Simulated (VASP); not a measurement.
# Ce3In (Pm-3m) in VASP: single point with PBEsol

Aim: the single point of Ce3In with PBEsol.

All numbers are computed with VASP 6.6.1; they aren't measurements. Logs are shortened: lines on timing, memory, paths and dates and some standing lists are left out, and cuts for length are marked.

### 1 The cell of the first run

The structure is cubic, space group Pm-3m (No. 221). Conventional cell: a = 4.900 Å, b = 4.900 Å, c = 4.900 Å, α = 90.00°, β = 90.00°, γ = 90.00°. Ce (site symmetry 4/mmm) has 8 Ce at 3.47 Å and 4 In at 3.47 Å within 4.6 Å. In (site symmetry m-3m) has 12 Ce at 3.47 Å within 4.6 Å.

### 2 Single point, PBEsol, collinear spin, ferromagnetic start

Input file INCAR:

```
SYSTEM = Ce3In
PREC = Accurate
ENCUT = 520
EDIFF = 1E-6
ISMEAR = 0
SIGMA = 0.1
LREAL = .FALSE.
LASPH = .TRUE.
NELM = 150
ALGO = Normal
ISIF = 2
LWAVE = .FALSE.
LCHARG = .FALSE.
ISPIN = 2
MAGMOM = 1 1 1 0
LORBIT = 11
LMAXMIX = 6
GGA = PS
NBANDS = 36
```

Input file KPOINTS:

```
Automatic mesh
0
G
  4 4 4
  0 0 0
```

Input file POSCAR:

```
Ce3In
1.0
    4.9003614067      0.0000000000      0.0000000000
    0.0000000000      4.9003614067      0.0000000000
    0.0000000000      0.0000000000      4.9003614067
Ce In
3 1
Direct
    0.5000000000      0.5000000000      0.0000000000
    0.5000000000      0.0000000000      0.5000000000
    0.0000000000      0.5000000000      0.5000000000
    0.0000000000      0.0000000000      0.0000000000
```

Potentials or basis: VASP PAW PBE potentials, release 64 (Ce, In_d).

Run with:

```console
$ cat potpaw_PBE.64/Ce/POTCAR potpaw_PBE.64/In_d/POTCAR > POTCAR
$ mpirun -np 1 vasp_std > vasp.out
```

OUTCAR:

```text
SYSTEM = Ce3In
   PREC = Accurate
   ENCUT = 520
   EDIFF = 1E-6
   ISMEAR = 0
   LREAL = .FALSE.
   LASPH = .TRUE.
   NELM = 150
   ISIF = 2
   ISPIN = 2
   LORBIT = 11
   GGA = PS

 ion  position               nearest neighbor table
   1  0.500  0.500  0.000-   4 3.47   4 3.47   4 3.47   4 3.47
   2  0.500  0.000  0.500-   4 3.47   4 3.47   4 3.47   4 3.47
   3  0.000  0.500  0.500-   4 3.47   4 3.47   4 3.47   4 3.47
   4  0.000  0.000  0.000-   1 3.47   2 3.47   3 3.47   2 3.47   3 3.47   1 3.47   3 3.47   3 3.47
                             1 3.47   2 3.47   2 3.47   1 3.47

  LATTYP: Found a simple cubic cell.
 ALAT       =     4.9003614067

  Lattice vectors:

 A1 = (   4.9003614067,   0.0000000000,   0.0000000000)
 A2 = (   0.0000000000,   4.9003614067,   0.0000000000)
 A3 = (   0.0000000000,   0.0000000000,   4.9003614067)

Analysis of symmetry for initial positions (statically):
=====================================================================
 Subroutine PRICEL returns:
 Original cell was already a primitive cell.

 Routine SETGRP: Setting up the symmetry group for a
 simple cubic supercell.

 Subroutine GETGRP returns: Found 48 space group operations
 (whereof 48 operations were pure point group operations)
 out of a pool of 48 trial point group operations.

The static configuration has the point symmetry O_h .

Analysis of symmetry for dynamics (positions and initial velocities):
=====================================================================
 Subroutine PRICEL returns:
 Original cell was already a primitive cell.

 Routine SETGRP: Setting up the symmetry group for a
 simple cubic supercell.

 Subroutine GETGRP returns: Found 48 space group operations
 (whereof 48 operations were pure point group operations)
 out of a pool of 48 trial point group operations.

The dynamic configuration has the point symmetry O_h .

Analysis of structural, dynamic, and magnetic symmetry:
=====================================================================
 Subroutine PRICEL returns:
 Original cell was already a primitive cell.

 Routine SETGRP: Setting up the symmetry group for a
 simple cubic supercell.

 Subroutine GETGRP returns: Found 48 space group operations
 (whereof 48 operations were pure point group operations)
 out of a pool of 48 trial point group operations.

The overall configuration has the point symmetry O_h .

 Subroutine INISYM returns: Found 48 space group operations
 (whereof 48 operations are pure point group operations),
 and found     1 'primitive' translations

----------------------------------------------------------------------------------------

                                     Primitive cell

  volume of cell :     117.6750

  direct lattice vectors                    reciprocal lattice vectors
     4.900361407  0.000000000  0.000000000     0.204066581  0.000000000  0.000000000
     0.000000000  4.900361407  0.000000000     0.000000000  0.204066581  0.000000000
     0.000000000  0.000000000  4.900361407     0.000000000  0.000000000  0.204066581

  length of vectors
     4.900361407  4.900361407  4.900361407     0.204066581  0.204066581  0.204066581

  position of ions in fractional coordinates (direct lattice)
     0.500000000  0.500000000  0.000000000
     0.500000000  0.000000000  0.500000000
     0.000000000  0.500000000  0.500000000
     0.000000000  0.000000000  0.000000000

  ion indices of the primitive-cell ions
   primitive index   ion index
                 1           1
                 2           2
                 3           3
                 4           4

----------------------------------------------------------------------------------------

 KPOINTS: Automatic mesh

Automatic generation of k-mesh.
 Grid dimensions read from file:
 generate k-points for:    4    4    4

 Generating k-lattice:

  Cartesian coordinates                     Fractional coordinates (reciprocal lattice)
     0.051016645  0.000000000  0.000000000     0.250000000  0.000000000  0.000000000
     0.000000000  0.051016645  0.000000000     0.000000000  0.250000000  0.000000000
     0.000000000  0.000000000  0.051016645     0.000000000  0.000000000  0.250000000

  Length of vectors
     0.051016645  0.051016645  0.051016645

  Shift w.r.t. Gamma in fractional coordinates (k-lattice)
     0.000000000  0.000000000  0.000000000

 Subroutine IBZKPT returns following result:
 ===========================================

 Found     10 irreducible k-points:

 Following reciprocal coordinates:
            Coordinates               Weight
  0.000000  0.000000  0.000000      1.000000
  0.250000  0.000000  0.000000      6.000000
  0.500000  0.000000  0.000000      3.000000
  0.250000  0.250000  0.000000     12.000000
  0.500000  0.250000  0.000000     12.000000
  0.500000  0.500000  0.000000      3.000000
  0.250000  0.250000  0.250000      8.000000
  0.500000  0.250000  0.250000     12.000000
  0.500000  0.500000  0.250000      6.000000
  0.500000  0.500000  0.500000      1.000000
   k-points           NKPTS =     10   k-points in BZ     NKDIM =     10   number of bands    NBANDS=     36
   number of dos      NEDOS =    301   number of ions     NIONS =      4
   total plane-waves  NPLWV =  46656
   dimension x,y,z NGX =    36 NGY =   36 NGZ =   36
   dimension x,y,z NGXF=    72 NGYF=   72 NGZF=   72
   ions per type =               3   1
   NGX,Y,Z   is equivalent  to a cutoff of  12.21, 12.21, 12.21 a.u.
   NGXF,Y,Z  is equivalent  to a cutoff of  24.43, 24.43, 24.43 a.u.
 SYSTEM =  Ce3In
   PREC   = accura    normal or accurate (medium, high low for compatibility)
   ISTART =      0    job   : 0-new  1-cont  2-samecut
   ICHARG =      2    charge: 1-file 2-atom 10-const
   ISPIN  =      2    spin polarized calculation?
   LNONCOLLINEAR =      F non collinear calculations
   LSORBIT =      F    spin-orbit coupling
   LASPH  =      T    aspherical Exc in radial PAW
   ENCUT  =  520.0 eV  38.22 Ry    6.18 a.u.   9.11  9.11  9.11*2*pi/ulx,y,z
   NELM   =    150;   NELMIN=  2; NELMDL= -5     # of ELM steps
   EDIFF  = 0.1E-05   stopping-criterion for ELM
   LREAL  =      F    real-space projection
[... 7 lines left out ...]
   TEBEG  =    0.0;   TEEND  =   0.0 temperature during run
   PSTRESS=    0.0 pullay stress
   NELECT =      49.0000    total number of electrons
   NUPDOWN=      -1.0000    fix difference up-down
   EMIN   =  10.00;   EMAX   =-10.00  energy-range for DOS
   EFERMI =   0.00;   METHOD = LEGACY
   ISMEAR =     0;   SIGMA  =   0.10  broadening in eV -4-tet -1-fermi 0-gaus
   EFERMI_NEDOS =   21; number of points for ismear=-14 and -15
   IALGO  =     38    algorithm
   IMIX   =      4    mixing-type and parameters
     AMIX     =   0.40;   BMIX     =  1.00
     AMIX_MAG =   1.60;   BMIX_MAG =  1.00
  volume/ion in A,a.u.               =      29.42       198.53
  Fermi-wavevector in a.u.,A,eV,Ry     =   1.222490  2.310172 20.333669  1.494482
  Thomas-Fermi vector in A             =   2.357635
   LORBIT       =     11    0 simple, 1 ext, 2 COOP (PROOUT), +10 PAW based schemes
   GGA     = PS    functional components
   LHFCALC =     F    Hartree Fock is set to
   AEXX    =    0.0000 exact exchange contribution
   IVDW    =     0    specifies the selected vdW correction
   LEPSILON=     F    determine dielectric tensor
   LRPA    =     F    only Hartree local field effects (RPA)
 spin polarized calculation
 Gauss-broadening in eV      SIGMA  =   0.10
  energy-cutoff  :      520.00
  volume of cell :      117.68
 maximum number of plane-waves:      3191
   NGX = 19   NGY = 19   NGZ = 19

 number of electron      48.9999995 magnetization       3.2748219

 Free energy of the ion-electron system (eV)
  ---------------------------------------------------
  ext. energy  EPLUGINS =         0.00000000
  ---------------------------------------------------
  free energy    TOTEN  =       -23.18365814 eV

  energy without entropy =      -23.10110995  energy(sigma->0) =      -23.14238405

 E-fermi :   7.5939     XC(G=0): -10.6557

 val. band max:        7.5906364665   @ k =   0.2500   0.0000   0.0000
 cond. band min:       7.6020709090   @ k =   0.2500   0.2500   0.0000
 fundamental gap:      0.0114344425
 Fermi energy:         7.5938766915

 spin component 1

 k-point     1 :       0.0000    0.0000    0.0000
  band No.  band energies     occupation
      1     -27.2482      1.00000
      2     -26.8876      1.00000
      3     -26.8876      1.00000
      4     -10.5962      1.00000
      5     -10.5962      1.00000
      6     -10.5962      1.00000
[... 28 lines left out ...]
     35       8.0614      0.00000
     36       8.0714      0.00000
[... 319 lines left out ...]
      5     -10.4784      1.00000
      6     -10.4784      1.00000
[... 28 lines left out ...]
     35       8.0790      0.00000
     36       8.0790      0.00000
 Fermi energy:         7.5938766915

 spin component 2

 k-point     1 :       0.0000    0.0000    0.0000
  band No.  band energies     occupation
      1     -26.8229      1.00000
      2     -26.4610      1.00000
      3     -26.4610      1.00000
      4     -10.2086      1.00000
      5     -10.2086      1.00000
      6     -10.2086      1.00000
[... 28 lines left out ...]
     35       8.5410      0.00000
     36       8.5410      0.00000
[... 320 lines left out ...]
      6     -10.1159      1.00000
[... 28 lines left out ...]
     35       8.5731      0.00000
     36       8.5731      0.00000

------------------------ aborting loop because EDIFF is reached ----------------------------------------

  FORCE on cell =-STRESS in cart. coord.  units (eV):
  Direction    XX          YY          ZZ          XY          YZ          ZX
  --------------------------------------------------------------------------------------
  -------------------------------------------------------------------------------------
  Total       -3.5774294     -3.5774294     -3.5774294     -0.0000000      0.0000000     -0.0000000
  in kB      -48.7076662    -48.7076662    -48.7076662     -0.0000000      0.0000000     -0.0000000
  external PRESSURE =     -48.7076662 kB  Pullay stress =       0.0000000 kB

 VOLUME and BASIS-vectors are now :
 -----------------------------------------------------------------------------
  energy-cutoff  :      520.00
  volume of cell :      117.68
      direct lattice vectors                 reciprocal lattice vectors
     4.900361407  0.000000000  0.000000000     0.204066581  0.000000000  0.000000000
     0.000000000  4.900361407  0.000000000     0.000000000  0.204066581  0.000000000
     0.000000000  0.000000000  4.900361407     0.000000000  0.000000000  0.204066581

 POSITION                                       TOTAL-FORCE (eV/Angst)
 -----------------------------------------------------------------------------------
      2.45018      2.45018      0.00000         0.000000      0.000000      0.000000
      2.45018      0.00000      2.45018         0.000000      0.000000      0.000000
      0.00000      2.45018      2.45018         0.000000      0.000000      0.000000
      0.00000      0.00000      0.00000         0.000000      0.000000      0.000000
 -----------------------------------------------------------------------------------
    total drift:                                0.000000      0.000000      0.000000

  FREE ENERGIE OF THE ION-ELECTRON SYSTEM (eV)
  ---------------------------------------------------
  free  energy   TOTEN  =       -23.1836581416 eV

  energy  without entropy=      -23.1011099545  energy(sigma->0) =      -23.14238405

 total charge

# of ion       s       p       d       f       tot
--------------------------------------------------
    1        2.065   5.603   1.014   1.011   9.693
    2        2.065   5.603   1.014   1.011   9.693
    3        2.065   5.603   1.014   1.011   9.693
    4        0.895   0.762   9.823   0.000  11.480
--------------------------------------------------
tot          7.091  17.572  12.864   3.033  40.560

 magnetization (x)

# of ion       s       p       d       f       tot
--------------------------------------------------
    1        0.007   0.003   0.141   0.742   0.893
    2        0.007   0.003   0.141   0.742   0.893
    3        0.007   0.003   0.141   0.742   0.893
    4       -0.007  -0.011   0.006   0.000  -0.012
--------------------------------------------------
tot          0.014  -0.003   0.429   2.227   2.666
```

Wall time 2.4 min (1 thread of AMD EPYC 7R13 (Zen 3), shared host); peak memory 0.26 GiB.

What came out:

```yaml
Free_energy: -23.1837 eV
Pressure: -4.9 GPa
Net_moment: 3.27 μB per cell
Site_moments: Ce +0.89; In -0.01 μB
Valence_electrons_inside_the_program's_atomic_spheres: Ce 9.69; In 11.48
```

Caveat: the magnetic or orbital state may not be the lowest; the PAW data sets were made with another functional, which shifts forces and pressure a little; spin-orbit coupling is left out, which moves the levels of the heavy elements; without U or exact exchange the f levels are misplaced, which can shift volumes.
